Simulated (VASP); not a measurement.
# Rb6As2F11 (a cell with a defect) in VASP: a series of runs, part 2 of 2

VASP 6.6.1. Earlier steps stand in the parts before.

### 3 Single point, PBE+D3(BJ)

Input file INCAR:

```
SYSTEM = Rb6As2F11
ALGO = Fast ; EDIFF = 1E-6
ENCUT = 520 ; GGA = PE
ISIF = 2 ; ISMEAR = -1
IVDW = 12 ; LASPH = .TRUE.
LCHARG = .FALSE. ; LREAL = Auto
LWAVE = .FALSE. ; NBANDS = 86
NELM = 100 ; PREC = Accurate
SIGMA = 0.05
```

Input file KPOINTS:

```
k-points
0
G
  1 1 1
  0 0 0
```

Input file POSCAR:

```
Rb6As2F11
1.0
   -3.2022850000      5.0842190000      6.7691670000
    5.6342910000     -1.9246210000      6.7691670000
    5.5298650000      7.0088400000      0.0000000000
Rb As F
6 2 11
Direct
    0.2325716585      0.2831047903      0.7244599933
    0.1955685815      0.7861770306      0.2744219193
    0.6834551749      0.2677549223      0.2684168793
    0.7474918616      0.7847202998      0.2639918793
    0.8390476391      0.1569390163      0.6956281179
    0.2432612806      0.7537447025      0.7559994604
   -0.0084367321     -0.0525752063      0.0010139834
    0.5208999945      0.5317701494      0.4997811831
   -0.0100165477      0.7165879767      0.0441708743
    0.5613718602      0.7176481433      0.5462763038
    0.7847734593      0.0304671752      0.0556265562
    0.7557385285      0.4720491742      0.4389849915
    0.1441765764      0.0795289401      0.5795449431
    0.5207086677      0.4458208920      0.7136472439
    0.5136101542      0.2320798251      0.5492576804
    0.9659742614      0.1264792118      1.1159050362
    0.2540584904      0.5866948844      0.5530981291
    0.2346723650      0.8976235290      0.9697552515
    0.5192616545      0.6653597325      0.2609455122
```

Potentials or basis: VASP PAW PBE potentials, release 64 (Rb_sv, As, F).

On the command line:

```
cat potpaw_PBE.64/Rb_sv/POTCAR potpaw_PBE.64/As/POTCAR potpaw_PBE.64/F/POTCAR > POTCAR
mpirun -np 1 vasp_gam > vasp.out
```

OUTCAR:

```text
SYSTEM = Rb6As2F11
   EDIFF = 1E-6
   ENCUT = 520
   GGA = PE
   ISIF = 2
   ISMEAR = -1
   IVDW = 12
   LASPH = .TRUE.
   LREAL = Auto
   NELM = 100
   PREC = Accurate
 IVDW          = 12

 ion  position               nearest neighbor table
   1  0.233  0.283  0.724-  15 2.68  13 2.80  17 2.85  14 3.24  18 3.68   8 3.76   5 4.05   7 4.15
                             6 4.34   6 4.70   3 5.09   5 5.31   2 5.36
   2  0.196  0.786  0.274-  18 2.66  17 2.81  19 2.88   7 3.28   9 3.30  16 3.51   8 3.95   4 4.08
                             6 4.36   6 4.62   4 4.97   1 5.36   5 5.58   3 5.61   3 5.68
   3  0.683  0.268  0.268-  15 2.63  16 2.79  12 2.89  11 3.03   8 3.37  19 3.56   5 4.20   4 4.27
                             7 4.28   4 4.81   1 5.09   5 5.25   2 5.61   2 5.68
   4  0.747  0.785  0.264-  19 2.54  11 2.59   9 2.66  10 2.73  12 2.90   7 3.19   8 3.45   2 4.08
                             3 4.27   3 4.81   2 4.97   5 5.44   6 5.60   6 5.64
   5  0.839  0.157  0.696-  13 2.72  11 3.13  12 3.29   7 3.34  15 3.36  14 3.43   1 4.05   3 4.20
                             8 4.26   6 4.59   3 5.25   1 5.31   4 5.44   2 5.58
   6  0.243  0.754  0.756-  18 2.51  17 2.57   9 3.05  13 3.06  10 3.06   7 3.28  14 3.33   8 3.58
                             1 4.34   2 4.36   5 4.59   2 4.62   1 4.70   4 5.60   4 5.64
   7  0.992  0.947  0.001-  11 1.85   9 2.03  16 2.04  18 2.11   4 3.19   6 3.28   2 3.28   5 3.34
                             1 4.15   3 4.28
   8  0.521  0.532  0.500-  14 1.90  10 1.94  12 2.05  19 2.21  17 2.32   3 3.37   4 3.45   6 3.58
                             1 3.76   2 3.95   5 4.26
   9  0.990  0.717  0.044-   7 2.03   4 2.66   6 3.05   2 3.30
  10  0.561  0.718  0.546-   8 1.94   4 2.73   6 3.06
  11  0.785  0.030  0.056-   7 1.85   4 2.59   3 3.03   5 3.13
  12  0.756  0.472  0.439-   8 2.05   3 2.89   4 2.90   5 3.29
  13  0.144  0.080  0.580-   5 2.72   1 2.80   6 3.06
  14  0.521  0.446  0.714-   8 1.90   1 3.24   6 3.33   5 3.43
  15  0.514  0.232  0.549-   3 2.63   1 2.68   5 3.36
  16  0.966  0.126  0.116-   7 2.04   3 2.79   2 3.51
  17  0.254  0.587  0.553-   8 2.32   6 2.57   2 2.81   1 2.85
  18  0.235  0.898  0.970-   7 2.11   6 2.51   2 2.66   1 3.68
  19  0.519  0.665  0.261-   8 2.21   4 2.54   2 2.88   3 3.56

  LATTYP: Found a triclinic cell.
 ALAT       =     9.0512725036
 B/A-ratio  =     1.2460891986
 C/A-ratio  =     0.9863438968
 COS(alpha) =     0.0025698638
 COS(beta)  =     0.2218412901
 COS(gamma) =     0.6262502673

  Lattice vectors:

 A1 = (   3.2022850000,  -5.0842190000,  -6.7691670000)
 A2 = (   8.8365760000,  -7.0088400000,   0.0000000000)
 A3 = (  -5.5298650000,  -7.0088400000,   0.0000000000)

Analysis of symmetry for initial positions (statically):
=====================================================================
 Subroutine PRICEL returns:
 Original cell was already a primitive cell.

 Routine SETGRP: Setting up the symmetry group for a
 triclinic supercell.

 Subroutine GETGRP returns: Found  1 space group operations
 (whereof  1 operations were pure point group operations)
 out of a pool of  2 trial point group operations.

The static configuration has the point symmetry C_1 .

Analysis of symmetry for dynamics (positions and initial velocities):
=====================================================================
 Subroutine PRICEL returns:
 Original cell was already a primitive cell.

 Routine SETGRP: Setting up the symmetry group for a
 triclinic supercell.

 Subroutine GETGRP returns: Found  1 space group operations
 (whereof  1 operations were pure point group operations)
[... 95 lines left out ...]
   number of dos      NEDOS =    301   number of ions     NIONS =     19
   total plane-waves  NPLWV = 343000
   dimension x,y,z NGX =    70 NGY =   70 NGZ =   70
   dimension x,y,z NGXF=   140 NGYF=  140 NGZF=  140
   ions per type =               6   2  11
   NGX,Y,Z   is equivalent  to a cutoff of  12.86, 12.91, 13.04 a.u.
   NGXF,Y,Z  is equivalent  to a cutoff of  25.71, 25.82, 26.07 a.u.
 SYSTEM =  Rb6As2F11
   PREC   = accura    normal or accurate (medium, high low for compatibility)
   ISTART =      0    job   : 0-new  1-cont  2-samecut
   ICHARG =      2    charge: 1-file 2-atom 10-const
   ISPIN  =      1    spin polarized calculation?
   LNONCOLLINEAR =      F non collinear calculations
   LSORBIT =      F    spin-orbit coupling
   LASPH  =      T    aspherical Exc in radial PAW
   ENCUT  =  520.0 eV  38.22 Ry    6.18 a.u.  16.83 16.76 16.60*2*pi/ulx,y,z
   NELM   =    100;   NELMIN=  2; NELMDL= -5     # of ELM steps
   EDIFF  = 0.1E-05   stopping-criterion for ELM
   LREAL  =      T    real-space projection
   EDIFFG = 0.1E-04   stopping-criterion for IOM
   NSW    =      0    number of steps for IOM
   IBRION =     -1    ionic relax: 0-MD 1-quasi-New 2-CG
   NFREE  =      0    steps in history (QN), initial steepest desc. (CG)
   ISIF   =      2    stress and relaxation
   ISYM   =      2    0-nonsym 1-usesym 2-fastsym
   POTIM  = 0.5000    time-step for ionic-motion
   TEBEG  =    0.0;   TEEND  =   0.0 temperature during run
   PSTRESS=    0.0 pullay stress
   NELECT =     141.0000    total number of electrons
   NUPDOWN=      -1.0000    fix difference up-down
   EMIN   =  10.00;   EMAX   =-10.00  energy-range for DOS
   EFERMI =   0.00;   METHOD = LEGACY
   ISMEAR =    -1;   SIGMA  =   0.05  broadening in eV -4-tet -1-fermi 0-gaus
   EFERMI_NEDOS =   21; number of points for ismear=-14 and -15
   IALGO  =     68    algorithm
   IMIX   =      4    mixing-type and parameters
     AMIX     =   0.40;   BMIX     =  1.00
     AMIX_MAG =   1.60;   BMIX_MAG =  1.00
  volume/ion in A,a.u.               =      35.87       242.09
  Fermi-wavevector in a.u.,A,eV,Ry     =   0.968213  1.829658 12.754603  0.937437
  Thomas-Fermi vector in A             =   2.098164
   LORBIT       =      0    0 simple, 1 ext, 2 COOP (PROOUT), +10 PAW based schemes
   GGA     = PE    functional components
   LHFCALC =     F    Hartree Fock is set to
   AEXX    =    0.0000 exact exchange contribution
   IVDW    =    12    specifies the selected vdW correction
   LEPSILON=     F    determine dielectric tensor
   LRPA    =     F    only Hartree local field effects (RPA)
 non-spin polarized calculation
 RMM-DIIS sequential band-by-band and
  energy-cutoff  :      520.00
  volume of cell :      681.60
 maximum number of plane-waves:      9163
 NGX is ok and might be reduce to    70
   NGX = 33   NGY = 33   NGZ = 33

 number of electron     141.0000003 magnetization

 Free energy of the ion-electron system (eV)
  ---------------------------------------------------
  ext. energy  EPLUGINS =         0.00000000
  ---------------------------------------------------
  free energy    TOTEN  =       -76.80315289 eV

  energy without entropy =      -76.73383817  energy(sigma->0) =      -76.76849553

 E-fermi :  -0.7038     XC(G=0):  -5.6897

 val. band max:       -0.7038227809   @ k =   0.0000   0.0000   0.0000
 cond. band min:       1.0187147184   @ k =   0.0000   0.0000   0.0000
 fundamental gap:      1.7225374993
 Fermi energy:        -0.7038227809

 k-point     1 :       0.0000    0.0000    0.0000
  band No.  band energies     occupation
      1     -28.1713      2.00000
      2     -27.9553      2.00000
      3     -27.8239      2.00000
      4     -27.5486      2.00000
      5     -27.4484      2.00000
      6     -27.2392      2.00000
[... 74 lines left out ...]
     81       3.3461      0.00000
     82       3.5412      0.00000
 [bands above 82 left out]

------------------------ aborting loop because EDIFF is reached ----------------------------------------

 Edisp (eV)   -1.45225

 E8    (eV) :    -0.6740

  FORCE on cell =-STRESS in cart. coord.  units (eV):
  Direction    XX          YY          ZZ          XY          YZ          ZX
  --------------------------------------------------------------------------------------
  -------------------------------------------------------------------------------------
  Total      -0.58285    -0.66458     0.83239     2.44655     1.99256    -0.41964
  in kB      -1.37006    -1.56216     1.95661     5.75088     4.68373    -0.98642
  external pressure =       -0.33 kB  Pullay stress =        0.00 kB

 VOLUME and BASIS-vectors are now :
 -----------------------------------------------------------------------------
  energy-cutoff  :      520.00
  volume of cell :      681.60
      direct lattice vectors                 reciprocal lattice vectors
    -3.202285000  5.084219000  6.769167000    -0.069606662  0.054918566  0.073551386
     5.634291000 -1.924621000  6.769167000     0.069606662 -0.054918566  0.074177279
     5.529865000  7.008840000  0.000000000     0.069606662  0.087758396 -0.032985231

 POSITION                                       TOTAL-FORCE (eV/Angst)
 -----------------------------------------------------------------------------------
      4.85650      5.71520      3.49070        -0.542756      0.065684     -0.076687
      5.32080      1.40460      6.64560        -0.043527      0.562660      0.292725
      0.80430      4.84080      6.43890        -0.201812     -0.169182      0.072032
      3.48750      4.14040     10.37180         0.225670      0.398355     -0.478570
      2.04410      8.83940      6.74200         0.029703     -0.579113      0.054695
      7.64840      5.08480      6.74890        -0.238399     -0.235721      0.362931
[... 11 lines left out ...]
      9.66860      6.26240      7.66470         0.568786      0.150826      0.274077
      3.52900      3.18840      8.01890         0.054184      0.115706     -0.538162
 -----------------------------------------------------------------------------------
    total drift:                               -0.011820     -0.004644      0.000934

  FREE ENERGIE OF THE ION-ELECTRON SYSTEM (eV)
  ---------------------------------------------------
  free  energy   TOTEN  =       -78.2554008337 eV

  energy  without entropy=      -78.1860861157  energy(sigma->0) =      -78.22074347
```

Run time: 5.8 min. Hardware: 1 thread of Intel Xeon Platinum 8559C (Emerald Rapids), shared host; peak memory 0.64 GiB.

Results:

```
Free energy                : -78.2554 eV
Pressure                   : 0.0 GPa
Largest force              : 2.776 eV/Å
Band gap on the k mesh     : none (metal or under the smearing width)
Dispersion energy per atom : -0.076 eV
```

Forces on the atoms (eV/Å):
```
Rb  -0.543  0.066 -0.077
Rb  -0.044  0.563  0.293
Rb  -0.202 -0.169  0.072
Rb   0.226  0.398 -0.479
Rb   0.030 -0.579  0.055
Rb  -0.238 -0.236  0.363
As   0.126  1.045  1.630
As   0.026  0.823  0.354
F   -0.390 -0.238 -0.130
F   -0.317 -0.218 -1.016
F    0.740 -1.815 -1.965
F    0.480 -0.249 -0.602
F    0.379  0.087 -0.427
F    0.253 -0.190  0.310
F   -0.195 -0.152  0.491
F   -0.479  0.531  1.225
F   -0.475  0.068  0.168
F    0.569  0.151  0.274
F    0.054  0.116 -0.538
```

Stress tensor (GPa, compression positive):
```
-0.14  0.58 -0.10
 0.58 -0.16  0.47
-0.10  0.47  0.20
```

Caveat: an odd number of electrons without spin polarisation forces a metal; a magnetic or distorted state may lie lower.

### 4 Single point, PBE+D3(BJ)

Input file INCAR:

```
SYSTEM = Rb6As2F11
PREC = Accurate ; ENCUT = 520
EDIFF = 1E-7 ; ISMEAR = -1
SIGMA = 0.05 ; LREAL = Auto
LASPH = .True. ; NELM = 100
ALGO = Fast ; ISIF = 2
LWAVE = .False. ; LCHARG = .False.
GGA = PE ; IVDW = 12
NBANDS = 86
```

Input file KPOINTS:

```
regular mesh
0
Gamma
  1 1 1
  0 0 0
```

Input file POSCAR:

```
Rb6As2F11
1.0
   -3.2022850000      5.0842190000      6.7691670000
    5.6342910000     -1.9246210000      6.7691670000
    5.5298650000      7.0088400000      0.0000000000
Rb As F
6 2 11
Direct
    0.2413321099      0.2585964633      0.7013021963
    0.2146679767      0.7901528529      0.3088279613
    0.6789363304      0.2693339663      0.2160706788
    0.7261354214      0.7796333091      0.2836799146
    0.8400982681      0.1348370526      0.6531846420
    0.2349055517      0.7923552619      0.7484223220
   -0.0088494540     -0.0227053887      0.0365814163
    0.5244878633      0.4976172199      0.5363674148
    0.0017603894      0.7547285553      0.0012436040
    0.5270492979      0.7223658813      0.5384837563
    0.7242945066      0.0449138760      0.0061736745
    0.7495110260      0.4628981227      0.4330567182
    0.1271093759      0.0726345513      0.5908455720
    0.5399364383      0.4754617636      0.7574760726
    0.5779114687      0.2288790862      0.5340936627
    1.0455136776      0.1486362082      1.0991901460
    0.2764861436      0.5623319857      0.5852123667
    0.2026483501      0.9275350240      1.0250404908
    0.4834674977      0.6208042687      0.2932094747
```

On the command line:

```
cat potpaw_PBE.64/Rb_sv/POTCAR potpaw_PBE.64/As/POTCAR potpaw_PBE.64/F/POTCAR > POTCAR
mpirun -np 1 vasp_gam > vasp.out
```

Wall time 6.4 min (1 thread of Intel Xeon Platinum 8559C (Emerald Rapids), shared host); peak memory 0.7 GiB.

Results (log left out):

- Free energy: -79.1985 eV
- Pressure: -0.7 GPa
- Largest force: 1.453 eV/Å
- Band gap on the k mesh: none (metal or under the smearing width)
- Dispersion energy per atom: -0.076 eV

Forces in eV/Å, atoms in the order of the input:
```
Rb  -0.070  0.249  0.108
Rb   0.121  0.570  0.009
Rb   0.045 -0.232  0.187
Rb  -0.402 -0.420 -0.132
Rb   0.669 -0.152 -0.397
Rb  -0.265  0.285  0.135
As   0.295 -0.616 -0.414
As   0.733 -0.025  1.110
F    0.428  0.064  0.293
F   -0.369  0.268 -0.699
F    0.095  0.571  0.417
F    0.492  0.062 -0.043
F   -0.346  0.218  0.069
F   -0.738 -0.683 -0.160
F    0.217 -0.309 -0.240
F    0.982 -0.617 -0.140
F   -0.015  0.019 -0.194
F   -1.422  0.242  0.175
F   -0.453  0.505 -0.083
```

Stress tensor (GPa, compression positive):
```
-0.74 -0.32 -0.40
-0.32 -0.89  0.16
-0.40  0.16 -0.59
```

Levels at points of the mesh, in eV from the Fermi level:
```tsv
k point	band 68	band 69	band 70	band 71	band 72	band 73
(0.00, 0.00, 0.00)	-2.46	-1.96	-1.58	0.00	2.39	3.11
```

Caveat: an odd number of electrons without spin polarisation forces a metal; a magnetic or distorted state may lie lower.
